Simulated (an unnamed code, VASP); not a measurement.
# Cross-check of MgTe between VASP and the unnamed code

One calculation is typed for both programs; each brings its own data sets and cutoff. How far apart do they land? The cell is taken from a series of VASP runs on this material, whose earlier steps may have relaxed, scaled or displaced it; both programs get it as it stands.

Method: plane waves, with VASP 6.6.1 beside it; band structure at LDA, spin-orbit coupling and single point at LDA, spin-orbit coupling, in the unnamed code.

## Step 1: Set-up

The structure is cubic, space group Fm-3m (No. 225). The conventional cell has a = 5.945 Å, b = 5.945 Å, c = 5.945 Å, α = 90.00°, β = 90.00°, γ = 90.00°. Nearest to Mg lie 6 Te at 2.97 Å. Nearest to Te lie 6 Mg at 2.97 Å. Farther neighbours and most contacts between anions are not listed.

## Step 2: VASP: band structure, LDA, spin-orbit coupling

Levels along a path test the potential and the projectors away from the mesh points.

Lines of VASP's logs that name or quote its potential files are left out.

Input file INCAR:

```
SYSTEM = MgTe
PREC = Accurate
ENCUT = 400
EDIFF = 1E-06
NELM = 100
ISMEAR = 0
SIGMA = 0.02
LREAL = .FALSE.
ALGO = Normal
GGA = CA
LNONCOLLINEAR = .TRUE.
MAGMOM = 0 0 0 0 0 0
NBANDS = 20
GGA_COMPAT = .FALSE.
LASPH = .TRUE.
LSORBIT = .TRUE.
LORBIT = 11
LWAVE = .FALSE.
LCHARG = .FALSE.
KPAR = 4
ISIF = 2
```

Input file POSCAR:

```
MgTe
1.0
    0.0000000000      2.9723950000      2.9723950000
    2.9723950000      0.0000000000      2.9723950000
    2.9723950000      2.9723950000      0.0000000000
Mg Te
1 1
Direct
    0.0000000000      0.0000000000      0.0000000000
    0.5000000000      0.5000000000      0.5000000000
```

Input file KPOINTS:

```
Automatic mesh
0
Gamma
8 8 8
0 0 0
```

Input file KPOINTS_OPT:

```
Line mode
16
Line-mode
Reciprocal
  0.00000000   0.00000000   0.00000000 GAMMA
  0.50000000   0.00000000   0.50000000 X

  0.50000000   0.00000000   0.50000000 X
  0.50000000   0.25000000   0.75000000 W

  0.50000000   0.25000000   0.75000000 W
  0.37500000   0.37500000   0.75000000 K

  0.37500000   0.37500000   0.75000000 K
  0.00000000   0.00000000   0.00000000 GAMMA

  0.00000000   0.00000000   0.00000000 GAMMA
  0.50000000   0.50000000   0.50000000 L

  0.50000000   0.50000000   0.50000000 L
  0.62500000   0.25000000   0.62500000 U

  0.62500000   0.25000000   0.62500000 U
  0.50000000   0.25000000   0.75000000 W

  0.50000000   0.25000000   0.75000000 W
  0.50000000   0.50000000   0.50000000 L

  0.50000000   0.50000000   0.50000000 L
  0.37500000   0.37500000   0.75000000 K

  0.62500000   0.25000000   0.62500000 U
  0.50000000   0.00000000   0.50000000 X
```

PAW data sets: Mg and Te (LDA family, release 64).

Command:

```
$ mpirun -np 4 vasp_ncl
```

Numbers of over 12 decimals in the logs are rounded to 6 here.

The program printed:

```text
[banner, memory and clock lines left out]
running    4 mpi-ranks, on    1 nodes
 distrk:  each k-point on    1 cores,    4 groups
 distr:  one band on    1 cores,    1 groups

 POSCAR found type information on POSCAR MgTe
 POSCAR found :  2 types and       2 ions
 LDA part: xc-table for (Slater(with rela. corr.)+CA(PZ))
 , standard interpolation
 POSCAR, INCAR and KPOINTS ok, starting setup
 FFT: planning ... GRIDC
 FFT: planning ... GRID_SOFT
 FFT: planning ... GRID
 WAVECAR not read
 entering main loop
       N       E                     dE             d eps       ncg     rms          rms(c)
DAV:   1     0.198928671961E+02    0.19893E+02   -0.22563E+03  1160   0.499E+02
DAV:   2    -0.595986920107E+01   -0.25853E+02   -0.23847E+02  1544   0.934E+01
DAV:   3    -0.762534612571E+01   -0.16655E+01   -0.16544E+01  1476   0.238E+01
DAV:   4    -0.765045355955E+01   -0.25107E-01   -0.25103E-01  1504   0.347E+00
DAV:   5    -0.765089232466E+01   -0.43877E-03   -0.43876E-03  1400   0.420E-01    0.425E+00
DAV:   6    -0.745198899203E+01    0.19890E+00   -0.12772E-01  1268   0.205E+00    0.268E+00
DAV:   7    -0.740758584808E+01    0.44403E-01   -0.69498E-02  1320   0.143E+00    0.183E+00
DAV:   8    -0.740550576415E+01    0.20801E-02   -0.48525E-03  1516   0.407E-01    0.721E-01
DAV:   9    -0.740402515352E+01    0.14806E-02   -0.22660E-03  1236   0.253E-01    0.113E-01
DAV:  10    -0.740403063951E+01   -0.54860E-05   -0.85565E-05  1344   0.603E-02    0.483E-02
DAV:  11    -0.740402839189E+01    0.22476E-05   -0.16469E-06  1452   0.931E-03    0.308E-02
DAV:  12    -0.740402593477E+01    0.24571E-05   -0.15591E-06  1320   0.746E-03    0.576E-03
DAV:  13    -0.740402606833E+01   -0.13356E-06   -0.32523E-08   736   0.120E-03
   1 F= -.74040261E+01 E0= -.74040170E+01  d E =-.182251E-04  mag=     0.0000     0.0000     0.0000
 Start KPOINTS_OPT (optional k-point list driver)
k-point batch [1-29\160]
       N       E                     dE             ncg
DAV:   1     0.810181920985E+03   -0.39695E+04     1168
DAV:   2     0.102705819720E+03   -0.70748E+03     1476
DAV:   3     0.625997524884E+02   -0.40106E+02     1548
DAV:   4     0.619846993012E+02   -0.61505E+00     1644
DAV:   5     0.619786779438E+02   -0.60214E-02     1448
DAV:   6     0.619784309717E+02   -0.24697E-03     1632
DAV:   7     0.619784206584E+02   -0.10313E-04     1304
DAV:   8     0.619784201440E+02   -0.51441E-06     1212
[...]
k-point batch [146-160\160]
       N       E                     dE             ncg
DAV:   1     0.341538788379E+04   -0.31503E+04      600
DAV:   2     0.306233633216E+04   -0.35305E+03      780
DAV:   3     0.304340749123E+04   -0.18929E+02      824
DAV:   4     0.304310286890E+04   -0.30462E+00      788
DAV:   5     0.304309667071E+04   -0.61982E-02      768
DAV:   6     0.304309641293E+04   -0.25778E-03      820
DAV:   7     0.304309640489E+04   -0.80485E-05      704
DAV:   8     0.304309640450E+04   -0.38504E-06      592
```

From OUTCAR (step 2):

```text
ion  position               nearest neighbor table
   1  0.000  0.000  0.000-   2 2.97   2 2.97   2 2.97   2 2.97   2 2.97   2 2.97
   2  0.500  0.500  0.500-   1 2.97   1 2.97   1 2.97   1 2.97   1 2.97   1 2.97

  LATTYP: Found a face centered cubic cell.
 ALAT       =     5.9447900000

 Subroutine GETGRP returns: Found 48 space group operations
 (whereof 48 operations were pure point group operations)

The static configuration has the point symmetry O_h .

 Found     29 irreducible k-points:

   k-points           NKPTS =     29   k-points in BZ     NKDIM =     29   number of bands    NBANDS=     20

   dimension x,y,z NGX =    28 NGY =   28 NGZ =   28
   dimension x,y,z NGXF=    56 NGYF=   56 NGZF=   56

   ENCUT  =  400.0 eV  29.40 Ry    5.42 a.u.   6.86  6.86  6.86*2*pi/ulx,y,z

   NELECT =       8.0000    total number of electrons

 k-points in reciprocal lattice and weights: Automatic mesh
   0.00000000  0.00000000  0.00000000       0.002
   0.12500000  0.00000000  0.00000000       0.016
   0.25000000  0.00000000  0.00000000       0.016
   0.37500000  0.00000000  0.00000000       0.016
   0.50000000  0.00000000  0.00000000       0.008
   0.12500000  0.12500000  0.00000000       0.012
   0.25000000  0.12500000  0.00000000       0.047
   0.37500000  0.12500000  0.00000000       0.047
   0.50000000  0.12500000  0.00000000       0.047
[...]
-0.37500000  0.50000000  0.12500000       0.023
  -0.25000000  0.50000000  0.25000000       0.012

 average (electrostatic) potential at core
       1 -37.4880       2 -89.6398

 E-fermi :   4.7310

 k-point     1 :       0.0000    0.0000    0.0000
  band No.  band energies     occupation
    ...
      4       3.8035      1.00000
      5       4.7056      0.96369
      6       4.7056      0.96369
      7       4.7056      0.96369
      8       4.7056      0.96369
      9       6.4513      0.00000
     10       6.4513      0.00000
     11      10.3882      0.00000
     12      10.3882      0.00000
     13      10.3882      0.00000
    ...

 k-point     2 :       0.1250    0.0000    0.0000
  band No.  band energies     occupation
    ...
      4       3.0466      1.00000
      5       4.1283      1.00000
      6       4.1283      1.00000
      7       4.6111      1.00000
      8       4.6111      1.00000
      9       7.3738      0.00000
     10       7.3738      0.00000
     11      10.2142      0.00000
     12      10.2142      0.00000
     13      10.5375      0.00000
    ...

 k-point     3 :       0.2500    0.0000    0.0000
  band No.  band energies     occupation
    ...
      4       1.3967      1.00000
      5       3.8576      1.00000
      6       3.8576      1.00000
      7       4.4124      1.00000
      8       4.4124      1.00000
      9       7.7699      0.00000
     10       7.7699      0.00000
     11       9.7318      0.00000
     12       9.7318      0.00000
     13       9.7384      0.00000
    ...

  Total       -0.8068761     -0.8068761     -0.8068761      0.0000000      0.0000000     -0.0000000
  in kB      -24.6131868    -24.6131868    -24.6131868      0.0000000      0.0000000     -0.0000000
  external PRESSURE =     -24.6131868 kB  Pullay stress =       0.0000000 kB

  energy-cutoff  :      400.00
  volume of cell :       52.52
      direct lattice vectors                 reciprocal lattice vectors
     0.000000000  2.972395000  2.972395000    -0.168214521  0.168214521  0.168214521
     2.972395000  0.000000000  2.972395000     0.168214521 -0.168214521  0.168214521
     2.972395000  2.972395000  0.000000000     0.168214521  0.168214521 -0.168214521

 POSITION                                       TOTAL-FORCE (eV/Angst)
 -----------------------------------------------------------------------------------
      0.00000      0.00000      0.00000         0.000000      0.000000     -0.000000
      2.97240      2.97240      2.97240        -0.000000     -0.000000      0.000000
 -----------------------------------------------------------------------------------
    total drift:                                0.000000      0.000000      0.000000

  FREE ENERGIE OF THE ION-ELECTRON SYSTEM (eV)
  ---------------------------------------------------
  free  energy   TOTEN  =        -7.4040260683 eV

  energy  without entropy=       -7.4040078432  energy(sigma->0) =       -7.40401696

 Spin-Orbit-Coupling matrix elements
 Ion:    1  E_soc:     -0.0000967
 Ion:    2  E_soc:     -0.1917656

 total charge
# of ion       s       p       d       tot
------------------------------------------
    1        0.155   0.114   0.025   0.295
    2        1.353   2.132   0.014   3.500
--------------------------------------------------
tot          1.508   2.247   0.039   3.794

 magnetization (x)
# of ion       s       p       d       tot
------------------------------------------
    1        0.000  -0.000   0.000   0.000
    2        0.000   0.000   0.000   0.000
--------------------------------------------------
tot          0.000  -0.000   0.000   0.000

 magnetization (y)
# of ion       s       p       d       tot
------------------------------------------
    1        0.000   0.000   0.000   0.000
    2       -0.000   0.000   0.000  -0.000
--------------------------------------------------
tot         -0.000   0.000   0.000  -0.000

 magnetization (z)
# of ion       s       p       d       tot
------------------------------------------
    1       -0.000  -0.000   0.000  -0.000
    2       -0.000  -0.000   0.000  -0.000
--------------------------------------------------
tot         -0.000  -0.000   0.000  -0.000

[... 3 further parts left out ...]
```

The run ends at a pressure of -2.46 GPa.

## Step 3: unnamed code: band structure, LDA, spin-orbit coupling

The unnamed code runs on its fully relativistic PAW (standard-fr) files.

The same cell, functional (in two slightly different forms), mesh and smearing now go to the unnamed code, which takes its cutoff from its data sets.

Input file input.yaml:

```yaml
crystal:
  lattice:
    - [0.0, 2.972395, 2.972395]
    - [2.972395, 0.0, 2.972395]
    - [2.972395, 2.972395, 0.0]
  atoms:
    - { symbol: Mg, position: [0.0, 0.0, 0.0] }
    - { symbol: Te, position: [0.5, 0.5, 0.5] }
hamiltonian:
  xc: lda
  pseudopotentials: { kind: paw_fr }
magnetization:
  noncollinear: true
  spin_orbit: true
kpoints:
  mp_grid: { grid: [8, 8, 8] }
  band_path:
    path:
      - [0.0, 0.0, 0.0]
      - [0.16667, 0.0, 0.16667]
      - [0.33333, 0.0, 0.33333]
      - [0.5, 0.0, 0.5]
      - [0.5, 0.08333, 0.58333]
      - [0.5, 0.18333, 0.68333]
      - [0.5, 0.25, 0.75]
      - [0.45, 0.3, 0.75]
      - [0.40833, 0.34167, 0.75]
      - [0.35, 0.35, 0.7]
      - [0.225, 0.225, 0.45]
      - [0.075, 0.075, 0.15]
      - [0.03333, 0.03333, 0.03333]
      - [0.23333, 0.23333, 0.23333]
      - [0.4, 0.4, 0.4]
      - [0.51667, 0.46667, 0.51667]
      - [0.55833, 0.38333, 0.55833]
      - [0.60833, 0.28333, 0.60833]
      - [0.60833, 0.25, 0.64167]
      - [0.55833, 0.25, 0.69167]
      - [0.51667, 0.25, 0.73333]
      - [0.5, 0.3, 0.7]
      - [0.5, 0.38333, 0.61667]
      - [0.5, 0.48333, 0.51667]
      - [0.475, 0.475, 0.55]
      - [0.425, 0.425, 0.65]
      - [0.38333, 0.38333, 0.73333]
      - [0.59167, 0.18333, 0.59167]
      - [0.55, 0.1, 0.55]
      - [0.5, 0.0, 0.5]
    npoints: 1
scf:
  occupations: { method: gaussian, width: 0.02 }
  n_extra_bands: 14
output:
  forces: true
  stress: true
  eigenvalues: true
  write_density: true
  write_potential: true
  elf: true
  volumetric_format: npy
```

Command:

```
$ dft run input.yaml --threads 2 --pin off --max-ram 4608MiB --backend cpu --events-out ev --progress --plain --runs-dir out
```

The program printed:

```text
scf.n_extra_bands = 14 over 26 filled bands (N_el = 26.0): the run solves 40 bands
Engine: dft, aarch64-unknown-linux-gnu
Pseudopotentials: kind: paw_fr
Pseudopotential: Mg, paw_fr, valence charge 10, recommended cutoff 420 eV (normal), Mg.paw#standard-fr
Pseudopotential: Te, paw_fr, valence charge 16, recommended cutoff 420 eV (normal), Te.paw#standard-fr
Functional definition: SPW92
  exchange = slater_x
  correlation = pw_c
non-collinear run that drives no moment, with spin-orbit: no starting moment large enough to seed its density (crystal.atoms[].spin), no starting occupations that ask for one, no magnetisation constraint and no magnetic field, so the semilocal B_xc is pinned to zero
Crystal: 2 atoms, lattice volume = 52.523 Å³
Basis set: ecut = 420 eV, 965 PW (Γ)
Bands: 40, of which v1, the nominal top of the filled ones, is band 26 counted from 1 (25 counted from 0)
Symmetry: 48 space group operations + 48 with time reversal
Magnetic group: BNS 225.117 (UNI 1619), of the structure as read, at distance tolerance 3.7e-5 Å
k-points: 29 of 512
Projection manifold: j_resolved (fully-relativistic pseudo-atomic orbitals)
Non-local potential: Mg, projectors of the file, l = 0: 3, l = 1: 4, l = 2: 2
Non-local potential: Te, projectors of the file, l = 0: 2, l = 1: 4, l = 2: 4, l = 3: 4
PAW form: soft (Blöchl's): semilocal exchange-correlation on the pseudo side does not see the compensation charge
PAW frozen core: Mg, regenerated for the run's functional, and the local potential with it (the file was generated under x = pbe(κ = 0.804, μ = 0.219515), c = pbe(β = 0.066725))
PAW frozen core: Te, regenerated for the run's functional, and the local potential with it (the file was generated under x = pbe(κ = 0.804, μ = 0.219515), c = pbe(β = 0.066725))
PAW one-centre angular grid: Mg, 110 points (default); XC on 64 Gauss nodes
PAW one-centre angular grid: Te, 590 points (default); XC on 64 Gauss nodes
Initial density: superposition of atomic densities (chi_scale 0.1, normalization cell, long waves kept (reshape's long-wave potential 0.00 eV rms))
Initial wavefunctions: pseudopotential atomic-orbital guess
Functional: x = slater, c = lda
SCF iter   1: F=—  HF=-8733.154945 eV  |F-HF|=—  |Δ(HF+E_count)|=         —  Δρ=2.56e-2  dr2=1.97e-1  dr2_m=0.00e0 (ungated)  ethr=3.10e-3  |M|=0.00e0 ∫|m|=0.00e0 μB  |m|>n=0.0e0 m-floor=0.0e0 τ_xc=0.0e0  β_m=0.30  ⟨swp⟩=8.0  Hψ=3102  notcnv=0  defer=82
preconditioner: auto → none  [insulator: Δε(μ)=0.032 eV  Ē_g=11.461 eV  σ=0.020 eV  W_gap=0.61  n_scr=14 (ndim 8)  ℏωp=14.5 eV  f_vac=0.000  D(μ)=0.35/eV (n_scr^D=0)  ε∞_Penn≈2.6]
SCF iter   2: F=—  HF=-8733.119745 eV  |F-HF|=—  |Δ(HF+E_count)|=   3.52e-2  Δρ=1.62e-2  dr2=8.00e-2  dr2_m=0.00e0 (ungated)  ethr=7.56e-4  |M|=0.00e0 ∫|m|=0.00e0 μB  |m|>n=0.0e0 m-floor=0.0e0 τ_xc=0.0e0  β_m=0.53  ⟨swp⟩=2.0  Hψ=784  notcnv=0  defer=228
SCF iter   3: F=—  HF=-8733.110854 eV  |F-HF|=—  |Δ(HF+E_count)|=   8.89e-3  Δρ=2.23e-3  dr2=1.44e-3  dr2_m=0.00e0 (ungated)  ethr=3.08e-4  |M|=0.00e0 ∫|m|=0.00e0 μB  |m|>n=0.0e0 m-floor=0.0e0 τ_xc=0.0e0  β_m=0.57  ⟨swp⟩=3.0  Hψ=891  notcnv=0  defer=228
SCF iter   4: F=—  HF=-8733.111235 eV  |F-HF|=—  |Δ(HF+E_count)|=   3.81e-4  Δρ=3.35e-4  dr2=2.97e-5  dr2_m=0.00e0 (ungated)  ethr=5.53e-6  |M|=0.00e0 ∫|m|=0.00e0 μB  |m|>n=0.0e0 m-floor=0.0e0 τ_xc=0.0e0  β_m=0.63  ⟨swp⟩=2.4  Hψ=830  notcnv=0  defer=228
SCF iter   5: F=—  HF=-8733.111266 eV  |F-HF|=—  |Δ(HF+E_count)|=   3.03e-5  Δρ=4.74e-5  dr2=5.88e-7  dr2_m=0.00e0 (ungated)  ethr=1.14e-7  |M|=0.00e0 ∫|m|=0.00e0 μB  |m|>n=0.0e0 m-floor=0.0e0 τ_xc=0.0e0  β_m=0.75  ⟨swp⟩=2.7  Hψ=790  notcnv=0  defer=228
SCF iter   6: F=-8733.111266 eV  HF=-8733.111266 eV  |F-HF|=3.12e-8  |Δ(HF+E_count)|=   5.25e-7  Δρ=8.14e-6  dr2=2.72e-8  dr2_m=0.00e0 (ungated)  ethr=3.85e-10  |M|=0.00e0 ∫|m|=0.00e0 μB  |m|>n=0.0e0 m-floor=0.0e0 τ_xc=0.0e0  ⟨swp⟩=15.7  Hψ=4696  notcnv=0
SCF 1 converged in 6 iterations: F = -8733.111266 eV  dr2 = 2.72e-8
  greatest PAW one-centre occupation: 1.000 electrons in one spin orbital (limit 2), on the Mg atom at site 0 (counted from 0), in its partial waves of l = 0
NSCF: frozen V_eff on 30 k-points
SCF converged after 6 iterations
Magnetization: |M| = 0.0000 μB,  M = (+0.0000, +0.0000, +0.0000) μB
Absolute magnetization: 0.0000 μB (∫|m|)
  site 0: m = (+0.0000, +0.0000, +0.0000) μB, |m| = 0.0000 μB  (R = 1.23 Å)
  site 1: m = (+0.0000, +0.0000, +0.0000) μB, |m| = 0.0000 μB  (R = 1.23 Å)
Free energy (F): -8733.111266 eV
Harris-Foulkes:  -8733.111266 eV  (|F-HF|=3.12e-8)
Internal energy: -8733.111259 eV  (E = F + TS)
E sigma→0 (E₀):  -8733.111263 eV
Entropy (-TS):   -0.000007 eV (-0.003 meV/atom)
Fermi energy:    7.751672 eV
--- Per-component energies (eV) ---
  E_band       = -604.468176
  E_kinetic    = 258.994699
  E_local      = -2795.956138  (includes V_loc(G=0)·N_el)
  E_nonlocal   = -207.582418
  E_hartree    = 1348.487061
  E_xc         = -153.298390
  E_vxc        = -143.112928  (∫ρ·V_xc dr)
  E_paw        = -4785.464127  (= ΣΔE_a)
  E_vpaw       = -413.795705  (= ΣTr[D̂ρ^β])
  E_aug_tail   = -0.000245  (compensation charges beyond the density's cutoff)
  E_ewald      = -2399.127958
  E_core_change = 0.836258  (= ΣΔE_core)
  E_smearing   = -0.000007  (= −TS)
  E_closure    = 0.000000  (closes the sum)
  Σ components = -8733.111266   (vs F -8733.111266, Δ=0.00e0)
--- Forces (eV/Å), atoms counted from 1 ---
  atom   1  Mg    -0.00000000     0.00000000     0.00000000
  atom   2  Te     0.00000000    -0.00000000     0.00000000
  max |Σ_I F_I| component: 3.06e-29 eV/Å
--- Stress (GPa, compression-positive) ---
       -2.334324       0.000000       0.000000
        0.000000      -2.334324       0.000000
       -0.000000      -0.000000      -2.334324
  P = ⅓ Tr σ = -2.3343 GPa (-23.343 kbar)
--- Band table (eV; the first three rows and the last of 29) ---
  k-point 0: bands = [... 22 lower, 7.7196, 7.7196, 7.7196, 7.7196, 9.4378, 9.4378, 13.4655, 13.4655, ... 10 higher]
  k-point 1: bands = [... 22 lower, 7.1278, 7.1278, 7.6254, 7.6254, 10.3662, 10.3662, 13.2650, 13.2650, ... 10 higher]
  k-point 2: bands = [... 22 lower, 6.8507, 6.8507, 7.4271, 7.4271, 10.7800, 10.7800, 12.7881, 12.7881, ... 10 higher]
  k-point 28: bands = [... 22 lower, 4.3654, 4.3654, 4.7324, 4.7324, 10.6033, 10.6033, 12.6546, 12.6546, ... 10 higher]
```

The job ended after 9.4 s (2 threads of Arm Neoverse V1, shared host; peak memory 0.46 GiB).

[end of part 1 of 2]

[Lines on the potential files, build, host, timing and source positions are cut from VASP's logs without a mark.]

[Logs are printed without paths, hosts, clocks, repeated set-up lines and the standing remarks that a program may print on its own settings, such as how far it seeks lower states.]

[Hosts, paths, dates, database ids (printed as entryN), source tags and the programs' standing remarks are cut or masked in the printed files.]
